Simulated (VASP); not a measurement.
# ZrAg2 (I4/mmm) in VASP: further runs, part 2 of 3

VASP 6.6.1. The steps go on from the part before.

**4. Single point, PBEsol (biaxial strain in the a-b plane: -3.0 %)**

The input, INCAR:

```
SYSTEM = ZrAg2
PREC     = Accurate       ! precision mode
ENCUT    = 520            ! plane-wave cutoff, eV
EDIFF    = 1E-7           ! SCF threshold, eV
ISMEAR   = 0              ! smearing method
SIGMA    = 0.1            ! smearing width, eV
LREAL    = .False.        ! projectors in reciprocal space
LASPH    = .True.         ! aspherical terms in the spheres
NELM     = 100            ! most SCF steps
ALGO     = Fast           ! electronic algorithm
ISIF     = 2              ! what is computed and relaxed
LWAVE    = .False.        ! write WAVECAR
LCHARG   = .False.        ! write CHGCAR
GGA      = PS             ! functional
NBANDS   = 43             ! bands
```

The input, KPOINTS:

```
regular mesh
0
Gamma
  10 10 4
  0 0 0
```

The input, POSCAR:

```
ZrAg2
1.0
    3.4063597002      0.0000000000      0.0000000000
    0.0000000000      3.4063597002      0.0000000000
    0.0000000000      0.0000000000      9.0605167397
Zr Ag
2 4
Direct
    0.0000000000      0.0000000000      0.0000000000
    0.5000000000      0.5000000000      0.5000000000
    0.5000000000      0.5000000000      0.1736576691
    0.0000000000      0.0000000000      0.3263423309
    0.0000000000      0.0000000000      0.6736576691
    0.5000000000      0.5000000000      0.8263423309
```

Potentials or basis: VASP PAW PBE potentials, release 64 (Zr_sv, Ag).

Run with:

```bash
$ cat potpaw_PBE.64/Zr_sv/POTCAR potpaw_PBE.64/Ag/POTCAR > POTCAR
$ mpirun -np 1 vasp_std > vasp.out
```

OUTCAR:

```text
SYSTEM = ZrAg2
   PREC = Accurate
   ENCUT = 520
   EDIFF = 1E-7
   ISMEAR = 0
   LREAL = .False.
   LASPH = .True.
   NELM = 100
   ISIF = 2
   GGA = PS

 ion  position               nearest neighbor table
   1  0.000  0.000  0.000-   3 2.88   6 2.88   3 2.88   6 2.88   3 2.88   6 2.88   3 2.88   6 2.88
                             5 2.96   4 2.96
   2  0.500  0.500  0.500-   4 2.88   5 2.88   4 2.88   5 2.88   4 2.88   5 2.88   4 2.88   5 2.88
                             3 2.96   6 2.96
   3  0.500  0.500  0.174-   4 2.78   4 2.78   4 2.78   4 2.78   1 2.88   1 2.88   1 2.88   1 2.88
                             2 2.96   6 3.15
   4  0.000  0.000  0.326-   3 2.78   3 2.78   3 2.78   3 2.78   2 2.88   2 2.88   2 2.88   2 2.88
                             1 2.96   5 3.15
   5  0.000  0.000  0.674-   6 2.78   6 2.78   6 2.78   6 2.78   2 2.88   2 2.88   2 2.88   2 2.88
                             1 2.96   4 3.15
   6  0.500  0.500  0.826-   5 2.78   5 2.78   5 2.78   5 2.78   1 2.88   1 2.88   1 2.88   1 2.88
                             2 2.96   3 3.15

  LATTYP: Found a simple tetragonal cell.
 ALAT       =     3.4063597002
 C/A-ratio  =     2.6598825541

  Lattice vectors:

 A1 = (   3.4063597002,   0.0000000000,   0.0000000000)
 A2 = (   0.0000000000,   3.4063597002,   0.0000000000)
 A3 = (   0.0000000000,   0.0000000000,   9.0605167397)

Analysis of symmetry for initial positions (statically):
=====================================================================
 Subroutine PRICEL returns following result:

  LATTYP: Found a body centered tetragonal cell.
 ALAT       =     3.4063597002
 C/A-ratio  =     2.6598825541

  Lattice vectors:

 A1 = (  -1.7031798501,   1.7031798501,   4.5302583699)
 A2 = (   1.7031798501,  -1.7031798501,   4.5302583699)
 A3 = (   1.7031798501,   1.7031798501,  -4.5302583699)

   2 primitive cells build up your supercell.

 Routine SETGRP: Setting up the symmetry group for a
[... 154 lines left out ...]
  volume/ion in A,a.u.               =      17.52       118.24
  Fermi-wavevector in a.u.,A,eV,Ry     =   1.415793  2.675461 27.272474  2.004470
  Thomas-Fermi vector in A             =   2.537195
   LORBIT       =      0    0 simple, 1 ext, 2 COOP (PROOUT), +10 PAW based schemes
   GGA     = PS    functional components
   LHFCALC =     F    Hartree Fock is set to
   AEXX    =    0.0000 exact exchange contribution
   IVDW    =     0    specifies the selected vdW correction
   LEPSILON=     F    determine dielectric tensor
   LRPA    =     F    only Hartree local field effects (RPA)
 non-spin polarized calculation
 RMM-DIIS sequential band-by-band and
 Gauss-broadening in eV      SIGMA  =   0.10
  energy-cutoff  :      520.00
  volume of cell :      105.13
 maximum number of plane-waves:      2852
 NGX is ok and might be reduce to    28
   NGX = 13   NGY = 13   NGZ = 33

 number of electron      68.0000000 magnetization

 Free energy of the ion-electron system (eV)
  ---------------------------------------------------
  ext. energy  EPLUGINS =         0.00000000
  ---------------------------------------------------
  free energy    TOTEN  =       -31.85936954 eV

  energy without entropy =      -31.84427984  energy(sigma->0) =      -31.85182469

 E-fermi :  10.1133     XC(G=0): -12.4284

 val. band max:       10.0989172296   @ k =   0.4000   0.0000   0.2500
 cond. band min:      10.1371835838   @ k =   0.4000   0.1000   0.2500
 fundamental gap:      0.0382663543
 Fermi energy:        10.1133448312

 k-point     1 :       0.0000    0.0000    0.0000
  band No.  band energies     occupation
      1     -39.1047      2.00000
      2     -39.1039      2.00000
      3     -17.3313      2.00000
      4     -17.3171      2.00000
      5     -16.9814      2.00000
      6     -16.9814      2.00000
[... 1093 lines left out ...]
     42      12.7474      0.00000
     43      14.4525      0.00000

 [... further k-points ...]

------------------------ aborting loop because EDIFF is reached ----------------------------------------

  FORCE on cell =-STRESS in cart. coord.  units (eV):
  Direction    XX          YY          ZZ          XY          YZ          ZX
  --------------------------------------------------------------------------------------
  -------------------------------------------------------------------------------------
  Total        4.6880287      4.6880287      2.2826236      0.0000000      0.0000000     -0.0000000
  in kB       71.4441822     71.4441822     34.7865134      0.0000000      0.0000000     -0.0000000
  external PRESSURE =      59.2249593 kB  Pullay stress =       0.0000000 kB

 VOLUME and BASIS-vectors are now :
 -----------------------------------------------------------------------------
  energy-cutoff  :      520.00
  volume of cell :      105.13
      direct lattice vectors                 reciprocal lattice vectors
     3.406359700  0.000000000  0.000000000     0.293568527  0.000000000  0.000000000
     0.000000000  3.406359700  0.000000000     0.000000000  0.293568527  0.000000000
     0.000000000  0.000000000  9.060516740     0.000000000  0.000000000  0.110368981

 POSITION                                       TOTAL-FORCE (eV/Angst)
 -----------------------------------------------------------------------------------
      0.00000      0.00000      0.00000        -0.000000      0.000000      0.000000
      1.70318      1.70318      4.53026        -0.000000      0.000000     -0.000000
      1.70318      1.70318      1.57343        -0.000000      0.000000      0.025756
      0.00000      0.00000      2.95683        -0.000000     -0.000000     -0.025756
      0.00000      0.00000      6.10369        -0.000000     -0.000000      0.025756
      1.70318      1.70318      7.48709         0.000000     -0.000000     -0.025756
 -----------------------------------------------------------------------------------
    total drift:                                0.000000      0.000000      0.000000

  FREE ENERGIE OF THE ION-ELECTRON SYSTEM (eV)
  ---------------------------------------------------
  free  energy   TOTEN  =       -31.8593695433 eV

  energy  without entropy=      -31.8442798444  energy(sigma->0) =      -31.85182469
```

OSZICAR:

```text
N       E                     dE             d eps       ncg     rms          rms(c)
DAV:   1     0.588076667969E+03    0.58808E+03   -0.35977E+04  5418   0.161E+03
DAV:   2    -0.370891675907E+01   -0.59179E+03   -0.57424E+03  5855   0.418E+02
DAV:   3    -0.339379786171E+02   -0.30229E+02   -0.29706E+02  7933   0.852E+01
[... 22 lines left out ...]
RMM:  26    -0.318593682086E+02   -0.12174E-06   -0.12326E-06  5336   0.307E-03    0.318E-02
RMM:  27    -0.318593683492E+02   -0.14056E-06   -0.21400E-06  8453   0.785E-03    0.226E-02
RMM:  28    -0.318593690731E+02   -0.72394E-06   -0.36052E-06  9472   0.117E-02    0.870E-03
RMM:  29    -0.318593694635E+02   -0.39034E-06   -0.82780E-07  5627   0.469E-03    0.598E-03
RMM:  30    -0.318593695433E+02   -0.79774E-07   -0.44932E-07  4654   0.276E-03
   1 F= -.31859370E+02 E0= -.31851825E+02  d E =-.150897E-01
```

stdout:

```text
[... 58 lines left out ...]
```

Wall time 6.4 min (1 thread of AMD EPYC 9R45 (Zen 5), shared host); peak memory 0.35 GiB.

Results:

```
Free energy            : -31.8594 eV
Pressure               : 5.9 GPa
Largest force          : 0.026 eV/Å
Band gap on the k mesh : zero (bands 34 and 35 overlap by 0.31 eV)
```

Forces on the atoms (eV/Å):
```
Zr   0.000  0.000  0.000
Zr   0.000  0.000  0.000
Ag   0.000  0.000  0.026
Ag   0.000  0.000 -0.026
Ag   0.000  0.000  0.026
Ag   0.000  0.000 -0.026
```

Caveat: the cell differs from its parent crystal (biaxial strain in the a-b plane: -3.0 %); the cell stands under pressure; the PAW data sets were made with another functional, which shifts forces and pressure a little.

**5. Single point, PBEsol (biaxial strain in the a-b plane: -2.0 %)**

The input, INCAR:

```
PREC = Accurate
ENCUT = 520
EDIFF = 1E-7
ISMEAR = 0
SIGMA = 0.1
LREAL = F
LASPH = T
NELM = 80
ALGO = Fast
ISIF = 2
LWAVE = F
LCHARG = F
GGA = PS
NBANDS = 43
```

The input, KPOINTS:

```
Automatic mesh
0
Gamma
  10 10 4
```

The input, POSCAR:

```
ZrAg2
1.0
    3.4414768105      0.0000000000      0.0000000000
    0.0000000000      3.4414768105      0.0000000000
    0.0000000000      0.0000000000      9.0071148729
Zr Ag
2 4
Direct
    0.0000000000      0.0000000000      0.0000000000
    0.5000000000      0.5000000000      0.5000000000
    0.5000000000      0.5000000000      0.1729584390
    0.0000000000      0.0000000000      0.3270415610
    0.0000000000      0.0000000000      0.6729584390
    0.5000000000      0.5000000000      0.8270415610
```

Run with:

```bash
$ cat potpaw_PBE.64/Zr_sv/POTCAR potpaw_PBE.64/Ag/POTCAR > POTCAR
$ mpirun -np 1 vasp_std > vasp.out
```

Run time: 5.8 min. Hardware: 1 thread of AMD EPYC 9R45 (Zen 5), shared host; peak memory 0.35 GiB.

It converged, with:

```
Free energy            : -31.9283 eV
Pressure               : 3.7 GPa
Largest force          : 0.041 eV/Å
Band gap on the k mesh : zero (bands 34 and 35 overlap by 0.23 eV)
```

Forces on the atoms (eV/Å):
```
Zr   0.000  0.000  0.000
Zr   0.000  0.000  0.000
Ag   0.000  0.000  0.041
Ag   0.000  0.000 -0.041
Ag   0.000  0.000  0.041
Ag   0.000  0.000 -0.041
```

Stress tensor (GPa, compression positive):
```
4.58 0.00 0.00
0.00 4.58 0.00
0.00 0.00 1.98
```

Levels at points of the mesh, in eV from the Fermi level:
```tsv
k point	band 32	band 33	band 34	band 35	band 36	band 37
(0.00, 0.00, 0.00)	-1.88	-0.35	-0.30	0.82	0.82	1.93
(0.50, 0.00, 0.00)	-2.41	-0.88	-0.88	0.06	0.06	0.99
(0.50, 0.50, 0.00)	-2.25	-0.56	-0.56	0.96	0.96	1.13
(0.00, 0.00, 0.50)	-2.79	-0.32	-0.32	1.35	1.35	1.35
(0.50, 0.00, 0.50)	-2.31	-0.45	-0.45	0.39	0.39	0.46
(0.50, 0.50, 0.50)	-1.65	-1.65	-1.65	0.96	0.96	2.62
```

Caveat: the cell differs from its parent crystal (biaxial strain in the a-b plane: -2.0 %); the cell stands under pressure; the PAW data sets were made with another functional, which shifts forces and pressure a little.

(Continued in part 3 of 3.)

The gap in the log of VASP goes by the Fermi energy; the results here count the filled bands.